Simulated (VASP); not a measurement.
# LiSn3 (I4/mmm) in VASP: single point with PBEsol

Aim: the single point of LiSn3 with PBEsol.

Everything below comes from runs of VASP 6.6.1. Logs are shortened: lines on timing, memory, paths and dates and some standing lists are left out, and cuts for length are marked.

**1. The cell of the first run**

The structure is tetragonal, space group I4/mmm (No. 139). Conventional cell: a = 4.413 Å, b = 4.413 Å, c = 9.769 Å, α = 90.00°, β = 90.00°, γ = 90.00°. Within 4.1 Å of Li (site symmetry 4/mmm) lie 12 Sn at 3.12 to 3.29 Å. Sn (site symmetry -4m2) has 8 Sn at 3.12 to 3.29 Å and 4 Li at 3.29 Å within 4.1 Å. Sn (site symmetry 4/mmm) has 4 Li at 3.12 Å and 8 Sn at 3.29 Å within 4.1 Å.

**2. Single point, PBEsol (strained)**

INCAR

```
SYSTEM = LiSn3
PREC = Accurate
ENCUT = 520
EDIFF = 1E-6
ISMEAR = 0
SIGMA = 0.1
LREAL = .FALSE.
LASPH = .TRUE.
NELM = 100
ALGO = Normal
ISIF = 2
LWAVE = .FALSE.
LCHARG = .FALSE.
GGA = PS
NBANDS = 30
```

KPOINTS

```
Automatic mesh
0
G
  14 14 14
  0 0 0
```

POSCAR

```
LiSn3
1.0
   -2.2063277302      2.2063277302      4.8842746240
    2.2063277302     -2.2063277302      4.8842746240
    2.2063277302      2.2063277302     -4.8842746240
Li Sn
1 3
Direct
    0.0000000000      0.0000000000      0.0000000000
    0.7500000000      0.2500000000      0.5000000000
    0.2500000000      0.7500000000      0.5000000000
    0.5000000000      0.5000000000      0.0000000000
```

Potentials or basis: VASP PAW PBE potentials, release 64 (Li_sv, Sn_d).

Run with:

```console
$ cat potpaw_PBE.64/Li_sv/POTCAR potpaw_PBE.64/Sn_d/POTCAR > POTCAR
$ mpirun -np 1 vasp_std > vasp.out
```

OUTCAR:

```text
SYSTEM = LiSn3
   PREC = Accurate
   ENCUT = 520
   EDIFF = 1E-6
   ISMEAR = 0
   LREAL = .FALSE.
   LASPH = .TRUE.
   NELM = 100
   ISIF = 2
   GGA = PS

 ion  position               nearest neighbor table
   1  0.000  0.000  0.000-   4 3.12   4 3.12   4 3.12   4 3.12
   2  0.750  0.250  0.500-   3 3.12   3 3.12   3 3.12   3 3.12   4 3.29   4 3.29   4 3.29   4 3.29

   3  0.250  0.750  0.500-   2 3.12   2 3.12   2 3.12   2 3.12   4 3.29   4 3.29   4 3.29   4 3.29

   4  0.500  0.500  0.000-   1 3.12   1 3.12   1 3.12   1 3.12   3 3.29   2 3.29   3 3.29   2 3.29
                             3 3.29   3 3.29   2 3.29   2 3.29

  LATTYP: Found a body centered tetragonal cell.
 ALAT       =     4.4126554604
 C/A-ratio  =     2.2137575289

  Lattice vectors:

 A1 = (  -2.2063277302,   2.2063277302,   4.8842746240)
 A2 = (   2.2063277302,  -2.2063277302,   4.8842746240)
 A3 = (   2.2063277302,   2.2063277302,  -4.8842746240)

Analysis of symmetry for initial positions (statically):
=====================================================================
 Subroutine PRICEL returns:
 Original cell was already a primitive cell.

 Routine SETGRP: Setting up the symmetry group for a
 body centered tetragonal supercell.

 Subroutine GETGRP returns: Found 16 space group operations
 (whereof 16 operations were pure point group operations)
 out of a pool of 16 trial point group operations.

The static configuration has the point symmetry D_4h.

Analysis of symmetry for dynamics (positions and initial velocities):
=====================================================================
 Subroutine PRICEL returns:
 Original cell was already a primitive cell.

 Routine SETGRP: Setting up the symmetry group for a
 body centered tetragonal supercell.

 Subroutine GETGRP returns: Found 16 space group operations
 (whereof 16 operations were pure point group operations)
 out of a pool of 16 trial point group operations.

The dynamic configuration has the point symmetry D_4h.

 Subroutine INISYM returns: Found 16 space group operations
 (whereof 16 operations are pure point group operations),
 and found     1 'primitive' translations

----------------------------------------------------------------------------------------

                                     Primitive cell

  volume of cell :      95.1043

  direct lattice vectors                    reciprocal lattice vectors
    -2.206327730  2.206327730  4.884274624     0.000000000  0.226620911  0.102369346
     2.206327730 -2.206327730  4.884274624     0.226620911  0.000000000  0.102369346
     2.206327730  2.206327730 -4.884274624     0.226620911  0.226620911  0.000000000

  length of vectors
     5.795852199  5.795852199  5.795852199     0.248669500  0.248669500  0.320490366

  position of ions in fractional coordinates (direct lattice)
     0.000000000  0.000000000  0.000000000
     0.750000000  0.250000000  0.500000000
     0.250000000  0.750000000  0.500000000
     0.500000000  0.500000000  0.000000000

  ion indices of the primitive-cell ions
   primitive index   ion index
                 1           1
                 2           2
                 3           3
                 4           4

----------------------------------------------------------------------------------------

 KPOINTS: Automatic mesh

Automatic generation of k-mesh.
 Grid dimensions read from file:
 generate k-points for:   14   14   14

 Generating k-lattice:

  Cartesian coordinates                     Fractional coordinates (reciprocal lattice)
     0.000000000  0.016187208  0.007312096     0.071428571  0.000000000 -0.000000000
     0.016187208  0.000000000  0.007312096     0.000000000  0.071428571 -0.000000000
     0.016187208  0.016187208  0.000000000     0.000000000  0.000000000  0.071428571

  Length of vectors
     0.017762107  0.017762107  0.022892169

  Shift w.r.t. Gamma in fractional coordinates (k-lattice)
     0.000000000  0.000000000  0.000000000

 Subroutine IBZKPT returns following result:
 ===========================================

 Found    244 irreducible k-points:

 Following reciprocal coordinates:
            Coordinates               Weight
  0.000000  0.000000  0.000000      1.000000
  0.071429  0.000000  0.000000      8.000000
  0.142857  0.000000 -0.000000      8.000000
  0.214286  0.000000  0.000000      8.000000
  0.285714  0.000000 -0.000000      8.000000
  0.357143  0.000000 -0.000000      8.000000
[... 16 lines left out ...]
  0.214286  0.142857  0.000000     16.000000
  0.285714  0.142857 -0.000000     16.000000
 [... further k-points ...]
   k-points           NKPTS =    244   k-points in BZ     NKDIM =    244   number of bands    NBANDS=     30
   number of dos      NEDOS =    301   number of ions     NIONS =      4
   total plane-waves  NPLWV = 110592
   dimension x,y,z NGX =    48 NGY =   48 NGZ =   48
   dimension x,y,z NGXF=    96 NGYF=   96 NGZF=   96
   ions per type =               1   3
   NGX,Y,Z   is equivalent  to a cutoff of  13.77, 13.77, 13.77 a.u.
   NGXF,Y,Z  is equivalent  to a cutoff of  27.54, 27.54, 27.54 a.u.
 SYSTEM =  LiSn3
   PREC   = accura    normal or accurate (medium, high low for compatibility)
   ISTART =      0    job   : 0-new  1-cont  2-samecut
   ICHARG =      2    charge: 1-file 2-atom 10-const
   ISPIN  =      1    spin polarized calculation?
   LNONCOLLINEAR =      F non collinear calculations
   LSORBIT =      F    spin-orbit coupling
   LASPH  =      T    aspherical Exc in radial PAW
   ENCUT  =  520.0 eV  38.22 Ry    6.18 a.u.  10.78 10.78 10.78*2*pi/ulx,y,z
   NELM   =    100;   NELMIN=  2; NELMDL= -5     # of ELM steps
   EDIFF  = 0.1E-05   stopping-criterion for ELM
   LREAL  =      F    real-space projection
   EDIFFG = 0.1E-04   stopping-criterion for IOM
   NSW    =      0    number of steps for IOM
   IBRION =     -1    ionic relax: 0-MD 1-quasi-New 2-CG
   NFREE  =      0    steps in history (QN), initial steepest desc. (CG)
   ISIF   =      2    stress and relaxation
   ISYM   =      2    0-nonsym 1-usesym 2-fastsym
   POTIM  = 0.5000    time-step for ionic-motion
   TEBEG  =    0.0;   TEEND  =   0.0 temperature during run
   PSTRESS=    0.0 pullay stress
   NELECT =      45.0000    total number of electrons
   NUPDOWN=      -1.0000    fix difference up-down
   EMIN   =  10.00;   EMAX   =-10.00  energy-range for DOS
   EFERMI =   0.00;   METHOD = LEGACY
   ISMEAR =     0;   SIGMA  =   0.10  broadening in eV -4-tet -1-fermi 0-gaus
   EFERMI_NEDOS =   21; number of points for ismear=-14 and -15
   IALGO  =     38    algorithm
   IMIX   =      4    mixing-type and parameters
     AMIX     =   0.40;   BMIX     =  1.00
     AMIX_MAG =   1.60;   BMIX_MAG =  1.00
  volume/ion in A,a.u.               =      23.78       160.45
  Fermi-wavevector in a.u.,A,eV,Ry     =   1.275691  2.410707 22.141966  1.627389
  Thomas-Fermi vector in A             =   2.408389
   LORBIT       =      0    0 simple, 1 ext, 2 COOP (PROOUT), +10 PAW based schemes
   GGA     = PS    functional components
   LHFCALC =     F    Hartree Fock is set to
   AEXX    =    0.0000 exact exchange contribution
   IVDW    =     0    specifies the selected vdW correction
   LEPSILON=     F    determine dielectric tensor
   LRPA    =     F    only Hartree local field effects (RPA)
 non-spin polarized calculation
 Gauss-broadening in eV      SIGMA  =   0.10
  energy-cutoff  :      520.00
  volume of cell :       95.10
 maximum number of plane-waves:      2584
 NGX is ok and might be reduce to    48
   NGX = 21   NGY = 21   NGZ = 21

 number of electron      45.0000000 magnetization

 Free energy of the ion-electron system (eV)
  ---------------------------------------------------
  ext. energy  EPLUGINS =         0.00000000
  ---------------------------------------------------
  free energy    TOTEN  =       -15.36090216 eV

  energy without entropy =      -15.35291788  energy(sigma->0) =      -15.35691002

 E-fermi :   7.2793     XC(G=0): -10.1002

 val. band max:        7.2766798151   @ k =  -0.1429   0.4286   0.0714
 cond. band min:       7.2804450194   @ k =  -0.3571   0.2857   0.0000
 fundamental gap:      0.0037652043
 Fermi energy:         7.2792580197

 k-point     1 :       0.0000    0.0000    0.0000
  band No.  band energies     occupation
      1     -39.1752      2.00000
      2     -14.3330      2.00000
      3     -14.2077      2.00000
      4     -14.2007      2.00000
      5     -14.1669      2.00000
      6     -14.1669      2.00000
[... 22 lines left out ...]
     29      11.8484      0.00000
     30      14.9346      0.00000

 k-point     2 :       0.0714    0.0000    0.0000
  band No.  band energies     occupation
      1     -39.1752      2.00000
      2     -14.3278      2.00000
      3     -14.2086      2.00000
      4     -14.1967      2.00000
      5     -14.1710      2.00000
      6     -14.1679      2.00000
[... 22 lines left out ...]
     29      11.6868      0.00000
     30      15.3255      0.00000

 k-point     3 :       0.1429    0.0000   -0.0000
  band No.  band energies     occupation
      1     -39.1751      2.00000
      2     -14.3124      2.00000
      3     -14.2094      2.00000
      4     -14.1871      2.00000
      5     -14.1796      2.00000
      6     -14.1675      2.00000
[... 22 lines left out ...]
     29      11.3807      0.00000
     30      15.7534      0.00000

 k-point     4 :       0.2143    0.0000    0.0000
  band No.  band energies     occupation
      1     -39.1751      2.00000
      2     -14.2874      2.00000
      3     -14.2095      2.00000
      4     -14.1885      2.00000
      5     -14.1740      2.00000
      6     -14.1621      2.00000
[... 616 lines left out ...]
     29      12.3668      0.00000
     30      13.7421      0.00000

 k-point    23 :       0.2143    0.1429    0.0000
  band No.  band energies     occupation
      1     -39.1751      2.00000
      2     -14.2792      2.00000
      3     -14.2203      2.00000
      4     -14.1899      2.00000
      5     -14.1739      2.00000
      6     -14.1532      2.00000
[... 22 lines left out ...]
     29      12.4102      0.00000
     30      12.8624      0.00000

 k-point    24 :       0.2857    0.1429   -0.0000
  band No.  band energies     occupation
      1     -39.1751      2.00000
      2     -14.2553      2.00000
      3     -14.2193      2.00000
      4     -14.1928      2.00000
      5     -14.1645      2.00000
      6     -14.1408      2.00000
[... 22 lines left out ...]
     29      12.3046      0.00000
     30      12.5293      0.00000

 [... further k-points ...]

------------------------ aborting loop because EDIFF is reached ----------------------------------------

  FORCE on cell =-STRESS in cart. coord.  units (eV):
  Direction    XX          YY          ZZ          XY          YZ          ZX
  --------------------------------------------------------------------------------------
  -------------------------------------------------------------------------------------
  Total        0.6407335      0.6407335     -0.4859451      0.0000000      0.0000000      0.0000000
  in kB       10.7941364     10.7941364     -8.1864889      0.0000000      0.0000000      0.0000000
  external PRESSURE =       4.4672613 kB  Pullay stress =       0.0000000 kB

 VOLUME and BASIS-vectors are now :
 -----------------------------------------------------------------------------
  energy-cutoff  :      520.00
  volume of cell :       95.10
      direct lattice vectors                 reciprocal lattice vectors
    -2.206327730  2.206327730  4.884274624     0.000000000  0.226620911  0.102369346
     2.206327730 -2.206327730  4.884274624     0.226620911  0.000000000  0.102369346
     2.206327730  2.206327730 -4.884274624     0.226620911  0.226620911  0.000000000

 POSITION                                       TOTAL-FORCE (eV/Angst)
 -----------------------------------------------------------------------------------
      0.00000      0.00000      0.00000        -0.000000     -0.000000     -0.000000
      0.00000      2.20633      2.44214        -0.000000      0.000000      0.000000
      2.20633      0.00000      2.44214         0.000000     -0.000000     -0.000000
      0.00000      0.00000      4.88427        -0.000000     -0.000000     -0.000000
 -----------------------------------------------------------------------------------
    total drift:                                0.000000     -0.000000      0.000000

  FREE ENERGIE OF THE ION-ELECTRON SYSTEM (eV)
  ---------------------------------------------------
  free  energy   TOTEN  =       -15.3609021621 eV

  energy  without entropy=      -15.3529178799  energy(sigma->0) =      -15.35691002
```

Run time: 15 min. Hardware: 1 thread of Intel Xeon Platinum 8559C (Emerald Rapids), shared host; peak memory 0.71 GiB.

What came out:

| Property | Result |
| --- | --- |
| Free energy | -15.3609 eV |
| Band gap on the k mesh | zero (an odd number of electrons rules out a gap without spin polarisation) |

Caveat: the cell differs from its parent crystal (strained); the cutoff is under 1.25 times the usual one of these potentials, so pressure, stress and relaxed cells hold a basis-set (Pulay) error; the PAW data sets were made with another functional, which shifts forces and pressure a little; spin-orbit coupling is left out, which moves the levels of the heavy elements.
